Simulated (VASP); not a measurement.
# ZnPt (P4/mmm) in VASP: single point with r2SCAN

Aim: the single point of ZnPt with r2SCAN.

All numbers are computed with VASP 6.6.1; they aren't measurements. Logs are shortened: lines on timing, memory, paths and dates and some standing lists are left out, and cuts for length are marked.

### Step 1. The cell of the first run

It takes space group P4/mmm (No. 123, tetragonal). The conventional cell has a = 2.864 Å, b = 2.864 Å, c = 3.510 Å, α = 90.00°, β = 90.00°, γ = 90.00°. Zn (site symmetry 4/mmm) has 8 Pt at 2.68 Å and 6 Zn at 2.86 to 3.51 Å within 3.6 Å. Within 3.6 Å of Pt (site symmetry 4/mmm) lie 8 Zn at 2.68 Å and 6 Pt at 2.86 to 3.51 Å.

### Step 2. Single point, r2SCAN

Input file POSCAR:

```
ZnPt
1.0
    2.8640000000      0.0000000000      0.0000000000
    0.0000000000      2.8640000000      0.0000000000
    0.0000000000      0.0000000000      3.5100000000
Zn Pt
1 1
Direct
    0.5000000000      0.5000000000      0.5000000000
    0.0000000000      0.0000000000      0.0000000000
```

Input file INCAR.step1:

```
SYSTEM = ZnPt
  PREC = Accurate
  ENCUT = 630
  ISMEAR = 0
  SIGMA = 0.1
  LREAL = .FALSE.
  LASPH = .TRUE.
  NELM = 120
  NBANDS = 22
  GGA = PE
  ALGO = Normal
  EDIFF = 1E-5
  LWAVE = .TRUE.
  LCHARG = .FALSE.
  GGA_COMPAT = .FALSE.
```

Input file INCAR.step2:

```
SYSTEM = ZnPt
  PREC = Accurate
  ENCUT = 630
  EDIFF = 1E-6
  ISMEAR = 0
  SIGMA = 0.1
  LREAL = .FALSE.
  LASPH = .TRUE.
  NELM = 120
  ALGO = Normal
  ISIF = 2
  LWAVE = .FALSE.
  LCHARG = .TRUE.
  METAGGA = R2SCAN
  LMIXTAU = .TRUE.
  LELF = .TRUE.
  LVHAR = .TRUE.
  NBANDS = 22
  ISTART = 1
  GGA_COMPAT = .FALSE.
```

Input file KPOINTS:

```
Automatic mesh
0
G
  6 6 6
  0 0 0
```

Potentials or basis: VASP PAW PBE potentials, release 64 (Zn, Pt_sv_GW).

The run is started by

```
> cat potpaw_PBE.64/Zn/POTCAR potpaw_PBE.64/Pt_sv_GW/POTCAR > POTCAR
> cp INCAR.step1 INCAR
> mpirun -np 1 vasp_std > vasp.out
> cp INCAR.step2 INCAR
> mpirun -np 1 vasp_std > vasp.out
```

OUTCAR:

```text
SYSTEM = ZnPt
   PREC = Accurate
   ENCUT = 630
   EDIFF = 1E-6
   ISMEAR = 0
   LREAL = .FALSE.
   LASPH = .TRUE.
   NELM = 120
   ISIF = 2
   METAGGA = R2SCAN
   ISTART = 1

 ion  position               nearest neighbor table
   1  0.500  0.500  0.500-   2 2.68   2 2.68   2 2.68   2 2.68   2 2.68   2 2.68   2 2.68   2 2.68

   2  0.000  0.000  0.000-   1 2.68   1 2.68   1 2.68   1 2.68   1 2.68   1 2.68   1 2.68   1 2.68

  LATTYP: Found a simple tetragonal cell.
 ALAT       =     2.8640000000
 C/A-ratio  =     1.2255586592

  Lattice vectors:

 A1 = (   2.8640000000,   0.0000000000,   0.0000000000)
 A2 = (   0.0000000000,   2.8640000000,   0.0000000000)
 A3 = (   0.0000000000,   0.0000000000,   3.5100000000)

Analysis of symmetry for initial positions (statically):
=====================================================================
 Subroutine PRICEL returns:
 Original cell was already a primitive cell.

 Routine SETGRP: Setting up the symmetry group for a
 simple tetragonal supercell.

 Subroutine GETGRP returns: Found 16 space group operations
 (whereof 16 operations were pure point group operations)
 out of a pool of 16 trial point group operations.

The static configuration has the point symmetry D_4h.

Analysis of symmetry for dynamics (positions and initial velocities):
=====================================================================
 Subroutine PRICEL returns:
 Original cell was already a primitive cell.

 Routine SETGRP: Setting up the symmetry group for a
 simple tetragonal supercell.

 Subroutine GETGRP returns: Found 16 space group operations
 (whereof 16 operations were pure point group operations)
 out of a pool of 16 trial point group operations.

The dynamic configuration has the point symmetry D_4h.

 Subroutine INISYM returns: Found 16 space group operations
 (whereof 16 operations are pure point group operations),
 and found     1 'primitive' translations

----------------------------------------------------------------------------------------

                                     Primitive cell

  volume of cell :      28.7908

  direct lattice vectors                    reciprocal lattice vectors
     2.864000000  0.000000000  0.000000000     0.349162011  0.000000000  0.000000000
     0.000000000  2.864000000  0.000000000     0.000000000  0.349162011  0.000000000
     0.000000000  0.000000000  3.510000000     0.000000000  0.000000000  0.284900285

  length of vectors
     2.864000000  2.864000000  3.510000000     0.349162011  0.349162011  0.284900285

  position of ions in fractional coordinates (direct lattice)
[... 79 lines left out ...]
   EDIFF  = 0.1E-05   stopping-criterion for ELM
   LREAL  =      F    real-space projection
   EDIFFG = 0.1E-04   stopping-criterion for IOM
   NSW    =      0    number of steps for IOM
   IBRION =     -1    ionic relax: 0-MD 1-quasi-New 2-CG
   NFREE  =      0    steps in history (QN), initial steepest desc. (CG)
   ISIF   =      2    stress and relaxation
   ISYM   =      2    0-nonsym 1-usesym 2-fastsym
   POTIM  = 0.5000    time-step for ionic-motion
   TEBEG  =    0.0;   TEEND  =   0.0 temperature during run
   PSTRESS=    0.0 pullay stress
   NELECT =      30.0000    total number of electrons
   NUPDOWN=      -1.0000    fix difference up-down
   EMIN   =  10.00;   EMAX   =-10.00  energy-range for DOS
   EFERMI =   0.00;   METHOD = LEGACY
   ISMEAR =     0;   SIGMA  =   0.10  broadening in eV -4-tet -1-fermi 0-gaus
   EFERMI_NEDOS =   21; number of points for ismear=-14 and -15
   IALGO  =     38    algorithm
   IMIX   =      4    mixing-type and parameters
     AMIX     =   0.40;   BMIX     =  1.00
     AMIX_MAG =   1.60;   BMIX_MAG =  1.00
  volume/ion in A,a.u.               =      14.40        97.14
  Fermi-wavevector in a.u.,A,eV,Ry     =   1.659705  3.136387 37.478884  2.754620
  Thomas-Fermi vector in A             =   2.747067
   LORBIT       =      0    0 simple, 1 ext, 2 COOP (PROOUT), +10 PAW based schemes
   METAGGA = R2SCAN    functional components
   LHFCALC =     F    Hartree Fock is set to
   AEXX    =    0.0000 exact exchange contribution
   IVDW    =     0    specifies the selected vdW correction
   LEPSILON=     F    determine dielectric tensor
   LRPA    =     F    only Hartree local field effects (RPA)
 non-spin polarized calculation
 Gauss-broadening in eV      SIGMA  =   0.10
  energy-cutoff  :      630.00
  volume of cell :       28.79
 maximum number of plane-waves:      1064
 NGX is ok and might be reduce to    24
   NGX = 11   NGY = 11   NGZ = 15

 number of electron      29.9999995 magnetization

 Free energy of the ion-electron system (eV)
  ---------------------------------------------------
  ext. energy  EPLUGINS =         0.00000000
  ---------------------------------------------------
  free energy    TOTEN  =       -61.56254584 eV

  energy without entropy =      -61.55804761  energy(sigma->0) =      -61.56029672

 E-fermi :   7.1094     XC(G=0): -14.2894

 val. band max:        7.1066236725   @ k =   0.5000   0.5000   0.0000
 cond. band min:       7.1102060386   @ k =   0.5000   0.5000   0.1667
 fundamental gap:      0.0035823660
 Fermi energy:         7.1093919776

 k-point     1 :       0.0000    0.0000    0.0000
  band No.  band energies     occupation
      1     -93.5359      2.00000
      2     -47.1263      2.00000
      3     -47.0705      2.00000
      4     -47.0705      2.00000
      5      -3.7591      2.00000
      6      -1.0585      2.00000
[... 589 lines left out ...]
     21      23.7828      0.00000
     22      24.9335      0.00000

 [... further k-points ...]

------------------------ aborting loop because EDIFF is reached ----------------------------------------

  FORCE on cell =-STRESS in cart. coord.  units (eV):
  Direction    XX          YY          ZZ          XY          YZ          ZX
  --------------------------------------------------------------------------------------
  -------------------------------------------------------------------------------------
  Total       -0.6678835     -0.6678835     -0.3778969      0.0000000      0.0000000      0.0000000
  in kB      -37.1670527    -37.1670527    -21.0295870      0.0000000      0.0000000      0.0000000
  external PRESSURE =     -31.7878975 kB  Pullay stress =       0.0000000 kB

 VOLUME and BASIS-vectors are now :
 -----------------------------------------------------------------------------
  energy-cutoff  :      630.00
  volume of cell :       28.79
      direct lattice vectors                 reciprocal lattice vectors
     2.864000000  0.000000000  0.000000000     0.349162011  0.000000000  0.000000000
     0.000000000  2.864000000  0.000000000     0.000000000  0.349162011  0.000000000
     0.000000000  0.000000000  3.510000000     0.000000000  0.000000000  0.284900285

 POSITION                                       TOTAL-FORCE (eV/Angst)
 -----------------------------------------------------------------------------------
      1.43200      1.43200      1.75500         0.000000      0.000000      0.000000
      0.00000      0.00000      0.00000         0.000000      0.000000      0.000000
 -----------------------------------------------------------------------------------
    total drift:                                0.000000      0.000000     -0.000000

  FREE ENERGIE OF THE ION-ELECTRON SYSTEM (eV)
  ---------------------------------------------------
  free  energy   TOTEN  =       -61.5625458443 eV

  energy  without entropy=      -61.5580476054  energy(sigma->0) =      -61.56029672
```

OUTCAR.step1:

```text
SYSTEM = ZnPt
   PREC = Accurate
   ENCUT = 630
   ISMEAR = 0
   LREAL = .FALSE.
   LASPH = .TRUE.
[... 824 lines left out ...]
      1.43200      1.43200      1.75500         0.000000      0.000000      0.000000
      0.00000      0.00000      0.00000         0.000000      0.000000      0.000000
 -----------------------------------------------------------------------------------
    total drift:                                0.000000      0.000000     -0.000000

  FREE ENERGIE OF THE ION-ELECTRON SYSTEM (eV)
  ---------------------------------------------------
  free  energy   TOTEN  =        -8.2864164969 eV

  energy  without entropy=       -8.2818741291  energy(sigma->0) =       -8.28414531
```

Run time: 2.2 min. Hardware: 1 thread of AMD EPYC 7R43 (Zen 3), shared host; peak memory 0.15 GiB.

What came out:

| Quantity | Value |
| --- | --- |
| Free energy | -61.5625 eV |
| Pressure | -3.2 GPa |
| Band gap on the k mesh | zero (bands 15 and 16 overlap by 4.91 eV) |

Caveat: the k points lie up to 0.37 Å⁻¹ apart, too coarse for converged energies and pressures of a metal; the PAW data sets were made with another functional, which shifts forces and pressure a little; spin-orbit coupling is left out, which moves the levels of the heavy elements.
